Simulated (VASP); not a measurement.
**Dynamics of SnSe2 at finite temperature**

Aim: follow SnSe2 in time and read averages from the run. The start is a cell from a database of measured crystal structures.

Method: PBE; plane waves and PAW (Sn, Se), in VASP 6.6.1.

This is a report of a sequence of runs, with most program output left out.

## (1) Starting point

The structure is trigonal, space group P-3m1 (No. 164). Conventional cell: a = 3.811 Å, b = 3.811 Å, c = 6.136 Å, α = 90.00°, β = 90.00°, γ = 120.00°. Nearest to Sn lie 6 Se at 2.68 Å. Nearest to Se lie 3 Sn at 2.68 Å. Farther neighbours and most contacts between anions are not listed.

As a file:

```cif
data_structure
_symmetry_space_group_name_H-M 'P 1'
_symmetry_Int_Tables_number 1
_cell_length_a 3.8110
_cell_length_b 3.8110
_cell_length_c 6.1360
_cell_angle_alpha 90.000
_cell_angle_beta 90.000
_cell_angle_gamma 120.000
_cell_volume 77.18
loop_
_atom_site_label
_atom_site_type_symbol
_atom_site_fract_x
_atom_site_fract_y
_atom_site_fract_z
_atom_site_occupancy
Sn1 Sn 0.00000 0.00000 0.00000 1
Se2 Se 0.66667 0.33333 0.75100 1
Se3 Se 0.33333 0.66667 0.24900 1
```

## (2) Relax the host

The later steps need the crystal at this functional's own lattice; a raised cutoff keeps the stress reliable while the cell changes.

Input file INCAR:

```
SYSTEM = SnSe2
PREC = Accurate
ENCUT = 350
EDIFF = 1E-06
NELM = 120
ISMEAR = 0
SIGMA = 0.1
LREAL = .FALSE.
ALGO = Normal
GGA = PE
NBANDS = 14
LORBIT = 11
LWAVE = .FALSE.
LCHARG = .FALSE.
KPAR = 4
LASPH = .TRUE.
IBRION = 2
NSW = 40
ISIF = 3
EDIFFG = -0.02
POTIM = 0.4
```

Input file POSCAR:

```
SnSe2
1.0
    3.8110000000      0.0000000000      0.0000000000
   -1.9055000000      3.3004228138      0.0000000000
    0.0000000000      0.0000000000      6.1360000000
Sn Se
1 2
Direct
    0.0000000000      0.0000000000      0.0000000000
    0.6666666667      0.3333333333      0.7510000000
    0.3333333333      0.6666666667      0.2490000000
```

Input file KPOINTS:

```
Automatic mesh
0
Gamma
6 6 3
0 0 0
```

The projector-augmented-wave data sets are Sn and Se (PBE family, release 64).

Started as:

```
> mpirun -np 4 vasp_std
```

It took 23 s on 4 MPI ranks of AMD EPYC 9R45, shared host; peak memory 0.57 GiB.

The gap is read on the k-mesh alone, so it is an upper bound where the band edges lie off the mesh. After so large a change of volume the plane waves of the start cell no longer fit, so the final stress carries a basis-set error. The data set Sn keeps the semicore shell frozen, which is cheaper and a little less accurate. The run keeps the 12 symmetry operations of its start, so it cannot find a distortion of lower symmetry.

The steps of the relaxation:

| step | energy less that of the first step (eV) | largest force (eV/Å) | pressure (GPa) | volume (Å³) |
| --- | --- | --- | --- | --- |
| 1 | 0.0000 | 0.7617 | 5.56 | 77.18 |
| 2 | -0.0800 | 0.4335 | -2.04 | 85.43 |
| 3 | -0.1032 | 0.0845 | 0.05 | 82.58 |
| 4 | -0.1047 | 0.0933 | 0.06 | 82.69 |
| 5 | -0.1081 | 0.1191 | 0.10 | 83.04 |
| 6 | -0.1102 | 0.1731 | 0.21 | 83.71 |
| 7 | -0.1112 | 0.1651 | 0.21 | 83.90 |
| 8 | -0.1139 | 0.1430 | 0.21 | 84.45 |
| 9 | -0.1183 | 0.0971 | 0.22 | 85.57 |
| 10 | -0.1234 | 0.0008 | 0.33 | 87.82 |
| 11 | -0.1201 | 0.2218 | 0.75 | 92.34 |
| 12 | -0.1237 | 0.1052 | 0.54 | 89.65 |
| 13 | -0.1244 | 0.0549 | -0.42 | 92.23 |
| 14 | -0.1253 | 0.0159 | -0.01 | 91.08 |

| cell as run | before | after | change |
| --- | --- | --- | --- |
| a (Å) | 3.811 | 3.875 | +1.7 % |
| b (Å) | 3.811 | 3.875 | +1.7 % |
| c (Å) | 6.136 | 7.004 | +14.1 % |
| volume (Å³/atom) | 25.73 | 30.36 | +18.0 % |

The atoms that moved most (Å, as changes of fractional coordinates times the final cell):

| atom | dx | dy | dz | length |
| --- | --- | --- | --- | --- |
| Se2 | 0.000 | 0.000 | 0.154 | 0.154 |
| Se3 | 0.000 | 0.000 | -0.154 | 0.154 |

The relaxed structure:

```cif
data_structure
_symmetry_space_group_name_H-M 'P 1'
_symmetry_Int_Tables_number 1
_cell_length_a 3.8752
_cell_length_b 3.8752
_cell_length_c 7.0038
_cell_angle_alpha 90.000
_cell_angle_beta 90.000
_cell_angle_gamma 120.000
_cell_volume 91.08
loop_
_atom_site_label
_atom_site_type_symbol
_atom_site_fract_x
_atom_site_fract_y
_atom_site_fract_z
_atom_site_occupancy
Sn1 Sn 0.00000 0.00000 0.00000 1
Se2 Se 0.66667 0.33333 0.77305 1
Se3 Se 0.33333 0.66667 0.22695 1
```

A gap read on the k-mesh alone can miss the band edges.

This step gave:

```yaml
electronic_cycles: 110
electrons: 16
free_energy_toten: -11.89 eV
fermi_energy: 2.073 eV
labelled_metallic_from_the_levels_on_this_mesh: no
gap_on_the_k_mesh: 0.7405 eV
least_direct_gap_on_the_k_mesh: 1.088 eV
```

The run ended after 14 ionic steps, 0.125 eV below its first step, once forces and stress met EDIFFG = -0.02.

An edge changed by 14 % against the database cell. Without a dispersion term, weakly bound directions of a crystal swell by this much or more.

## (3) Relax the host again, on a new basis

The volume changed by more than 5 %, so the plane waves of the start no longer fit; a second relaxation removes that error.

Changes to INCAR since step 2:

```diff
@@ -17,3 +17,3 @@
 IBRION = 2
-NSW = 40
+NSW = 30
 ISIF = 3
```

Input file POSCAR:

```
SnSe2
1.0
    3.8751564326      0.0000000000      0.0000000000
   -1.9375782163      3.3559839142      0.0000000000
    0.0000000000      0.0000000000      7.0037661406
Sn Se
1 2
Direct
    0.0000000000      0.0000000000      0.0000000000
    0.6666666667      0.3333333333      0.7730520110
    0.3333333333      0.6666666667      0.2269479890
```

KPOINTS is that of step 2.

Started as:

```
> mpirun -np 4 vasp_std
```

Run time: 3.2 s. Hardware: 4 MPI ranks; peak memory 0.57 GiB; 11 s of CPU time.

Little changed from the start: no atom moved by 0.005 Å and no cell edge by 0.1 %.

Numbers from this step:

```yaml
electronic_cycles: 13
```

The start already met the threshold, so nothing moved.

## (4) Molecular dynamics, ensemble langevin, n steps 150

System of this step: SnSe2. It takes space group P-3m1 (No. 164, trigonal). The conventional cell has a = 3.875 Å, b = 3.875 Å, c = 7.004 Å, α = 90.00°, β = 90.00°, γ = 120.00°. Sn has 6 Se at 2.74 Å nearest. Nearest to Se lie 3 Sn at 2.74 Å. Farther neighbours and most contacts between anions are not listed.

Few k-points, a looser threshold and, at fixed cell, a modest cutoff make many steps affordable, at some cost in the accuracy of forces and more in that of pressure. The electronic smearing is set to the highest ionic temperature of the stage, and to no less than 300 K.

Input file INCAR:

```
SYSTEM = SnSe2
PREC = Normal
ENCUT = 220
EDIFF = 1E-04
NELM = 120
ISMEAR = -1
SIGMA = 0.1723
LREAL = Auto
ALGO = VeryFast
GGA = PE
NBANDS = 124
LWAVE = .FALSE.
LCHARG = .FALSE.
NCORE = 4
LASPH = .TRUE.
IBRION = 0
NSW = 150
POTIM = 2
TEBEG = 2000
TEEND = 2000
ISYM = 0
ISIF = 2
NELMIN = 4
MAXMIX = 40
NBLOCK = 1
RANDOM_SEED = 406380 0 0
NWRITE = 1
MDALGO = 3
LANGEVIN_GAMMA = 10 10
```

Input file POSCAR:

```
SnSe2
1.0
   -5.8127346489      3.3559839142      7.0037661406
    5.8127346489     -3.3559839142      7.0037661406
    5.8127346489     10.0679517426    -21.0112984218
Sn Se
12 24
Direct
    0.0000000000      0.0000000000      0.0000000000
    0.5000000000      0.5000000000      0.0000000000
    0.5000000000      0.0000000000      0.1666666667
    0.0000000000      0.5000000000      0.1666666667
    0.0000000000      0.0000000000      0.3333333333
    0.5000000000      0.5000000000      0.3333333333
    0.5000000000      0.0000000000      0.5000000000
    0.0000000000      0.5000000000      0.5000000000
    0.0000000000      0.0000000000      0.6666666667
    0.5000000000      0.5000000000      0.6666666667
    0.5000000000      0.0000000000      0.8333333333
    0.0000000000      0.5000000000      0.8333333333
    0.5531926721      0.7198593389      0.1666666667
    0.0531926721      0.2198593389      0.1666666667
    0.0531926721      0.7198593389      0.3333333333
    0.5531926721      0.2198593389      0.3333333333
    0.5531926721      0.7198593389      0.5000000000
    0.0531926721      0.2198593389      0.5000000000
    0.0531926722      0.7198593389      0.6666666667
    0.5531926721      0.2198593389      0.6666666667
    0.5531926722      0.7198593389      0.8333333333
    0.0531926722      0.2198593389      0.8333333333
    0.0531926722      0.7198593389      0.0000000000
    0.5531926721      0.2198593389      0.0000000000
    0.4468073278      0.2801406612      0.1666666667
    0.9468073278      0.7801406612      0.1666666667
    0.9468073278      0.2801406612      0.3333333333
    0.4468073278      0.7801406612      0.3333333333
    0.4468073278      0.2801406612      0.5000000000
    0.9468073278      0.7801406612      0.5000000000
    0.9468073278      0.2801406612      0.6666666667
    0.4468073279      0.7801406612      0.6666666667
    0.4468073279      0.2801406612      0.8333333333
    0.9468073278      0.7801406612      0.8333333333
    0.9468073279      0.2801406612      0.0000000000
    0.4468073279      0.7801406612      0.0000000000
```

Input file KPOINTS:

```
Automatic mesh
0
Gamma
1 1 1
0 0 0
```

Started as:

```
> mpirun -np 4 vasp_gam
```

Wall time 9.4 min (4 MPI ranks); peak memory 0.67 GiB.

Rows from the run:

| time (fs) | T (K) | potential (meV/atom) |
| --- | --- | --- |
| 2.0 | 1986 | 0.0 |
| 22.0 | 1550 | 55.1 |
| 42.0 | 1046 | 135.9 |
| 62.0 | 1172 | 170.0 |
| 82.0 | 1553 | 155.9 |
| 102.0 | 1325 | 184.0 |
| 122.0 | 1369 | 200.9 |
| 142.0 | 1902 | 203.9 |
| 160.0 | 1854 | 243.5 |
| 180.0 | 1951 | 256.7 |
| 200.0 | 1609 | 267.8 |
| 220.0 | 1458 | 279.5 |
| 240.0 | 1627 | 267.8 |
| 260.0 | 1704 | 261.1 |
| 280.0 | 1585 | 272.6 |
| 300.0 | 1644 | 303.6 |

Mean square displacement at the end: Sn 0.27 Å², Se 0.65 Å².

Positions (Å) and forces (eV/Å) at 300.0 fs:

```xyz
36
Lattice="-5.813 3.356 7.004 5.813 -3.356 7.004 5.813 10.068 -21.011" Properties=species:S:1:pos:R:3:forces:R:3 pbc="T T T"
Sn    5.937    9.548   -7.385    0.474    1.344   -0.063
Sn    0.330    0.247    6.472    0.361   -0.312   -0.753
Sn    3.822   -0.379    6.210    0.023   -0.124    0.330
Sn   -2.104    3.083    7.077    0.550    0.131   -0.077
Sn    2.094    3.462   -6.395   -0.844   -0.397   -1.088
Sn    2.273    3.019   -0.326    0.039    0.264    0.051
Sn    5.861    2.950   -0.150    0.573    0.234    0.336
Sn    0.387    6.527   -0.080   -1.229   -1.104   -0.921
Sn    3.856    6.905  -13.716    0.450   -0.481   -0.197
Sn    4.335    6.513   -6.660   -1.453   -0.331   -0.236
Sn    7.708    6.477   -6.941    1.986   -0.410    1.092
Sn    7.433    6.831  -13.675    0.171   -1.149   -0.601
Se    2.634    2.370    4.928    0.028   -1.026    0.159
Se   -3.683    4.184    4.912   -0.612   -0.601    1.018
Se   -0.004    3.786    5.462    0.002    0.502    0.393
Se    0.488    5.479   -3.042    0.164    0.113    0.219
Se    4.273    3.846   -1.961   -0.729    0.492    0.099
Se    3.306    4.591   -9.102    0.476    0.648    0.337
Se    7.820    4.311   -8.868    0.052   -0.163   -0.070
Se    1.987    7.866   -8.340    0.192   -0.783    0.265
Se    6.010    7.210   -8.606   -0.560    0.430   -1.565
Se    0.357   10.820   -8.967   -0.520    0.563    0.942
Se    3.652   10.173   -8.656    0.069    1.217   -0.430
Se    4.185   10.883  -16.255   -0.676    0.336    0.638
Se   -0.983    1.020    1.646    0.108    0.308    0.181
Se    0.397    1.860    8.725   -0.692    0.777   -0.043
Se    4.073    2.573   -5.165    0.857   -1.137   -0.063
Se    4.173    2.111    1.818   -0.327   -0.293   -0.781
Se    2.290    5.535   -4.914   -0.624    1.000    0.673
Se    1.490    5.149    1.790    1.105   -0.165   -0.358
Se   -0.168    8.932   -5.252   -0.017   -0.551    0.291
Se    6.057    4.925   -5.226    0.400    1.426    0.525
Se    4.670    9.366  -12.316    0.275   -0.738   -0.133
Se    4.016    8.696   -5.097   -0.391    0.605    0.296
Se   -3.965    2.295    8.951   -0.044   -0.489   -0.989
Se    7.192    8.968  -12.127    0.354   -0.142    0.538
```

This step gave:

```yaml
electronic_cycles: 630
electrons: 192
mean_temperature_over_the_second_half: 1712 K
mean_potential_energy_over_the_second_half: -3.693 eV/atom
```

Second half of the stage. Table of pair distribution g(r) by r; read off at these points:

| r (Å) | Se-Se | Se-Sn | Sn-Sn |
| --- | --- | --- | --- |
| 0.04 | 0 | 0 | 0 |
| 0.30 | 0 | 0 | 0 |
| 0.64 | 0 | 0 | 0 |
| 0.90 | 0 | 0 | 0 |
| 1.16 | 0 | 0 | 0 |
| 1.41 | 0 | 0 | 0 |
| 1.76 | 0 | 0 | 0 |
| 2.01 | 0 | 0 | 0 |
| 2.27 | 0.126 | 0 | 0 |
| 2.61 | 0.109 | 3.85 | 0 |
| 2.87 | 0.214 | 3.82 | 0 |
| 3.13 | 0.578 | 1.95 | 0.417 |
| 3.39 | 1.15 | 0.218 | 0.453 |
| 3.73 | 1.87 | 0.207 | 3.31 |
| 3.99 | 2.21 | 0.251 | 2.85 |
| 4.07 | 2.27 | 0.431 | 2.28 |
| 4.24 | 1.68 | 0.654 | 2.27 |
| 4.33 | 2.26 | 0.44 | 2.12 |
| 4.59 | 0.899 | 0.745 | 0.176 |
| 4.84 | 0.376 | 0.866 | 0 |
| 5.10 | 0.332 | 0.998 | 0 |
| 5.36 | 0.569 | 0.892 | 0 |
| 5.53 | 1.06 | 1.18 | 0 |
| 5.70 | 0.876 | 1.33 | 0 |
| 5.96 | 0.58 | 1.61 | 0.209 |

Beyond half the shortest lattice vector, 4.9 Å, g(r) counts periodic images.

From every step, with the plain mean of all displacements taken off; figures from the saved frames alone differ a little. Table of mean square displacement by time:

| time (fs) | Sn (Å²) | Se (Å²) |
| --- | --- | --- |
| 10 | 0.0046 | 0.0057 |
| 20 | 0.0153 | 0.0209 |
| 30 | 0.0286 | 0.0418 |
| 40 | 0.0424 | 0.0639 |
| 50 | 0.0544 | 0.0855 |
| 60 | 0.0636 | 0.0993 |
| 70 | 0.0714 | 0.112 |
| 80 | 0.0817 | 0.123 |
| 90 | 0.0925 | 0.135 |
| 100 | 0.106 | 0.145 |
| 110 | 0.121 | 0.154 |
| 120 | 0.136 | 0.161 |
| 130 | 0.148 | 0.167 |
| 140 | 0.159 | 0.177 |
| 150 | 0.171 | 0.191 |
| 160 | 0.184 | 0.213 |
| 170 | 0.196 | 0.236 |
| 180 | 0.205 | 0.259 |
| 190 | 0.218 | 0.287 |
| 200 | 0.231 | 0.316 |
| 210 | 0.239 | 0.342 |
| 220 | 0.243 | 0.369 |
| 230 | 0.248 | 0.390 |
| 240 | 0.246 | 0.413 |
| 250 | 0.241 | 0.443 |
| 260 | 0.239 | 0.479 |
| 270 | 0.246 | 0.525 |
| 280 | 0.253 | 0.568 |
| 290 | 0.261 | 0.618 |

(Part 1 of 2 ends here.)

[Lines on the potential files, build, host, timing and source positions are cut from VASP's logs without a mark.]

[Logs are printed without paths, hosts, clocks, repeated set-up lines and the standing remarks that a program may print on its own settings, such as how far it seeks lower states.]

[Hosts, paths, dates, database ids (printed as entryN), source tags and the programs' standing remarks are cut or masked in the printed files.]

[Runs that stopped without an error message from VASP are left out.]
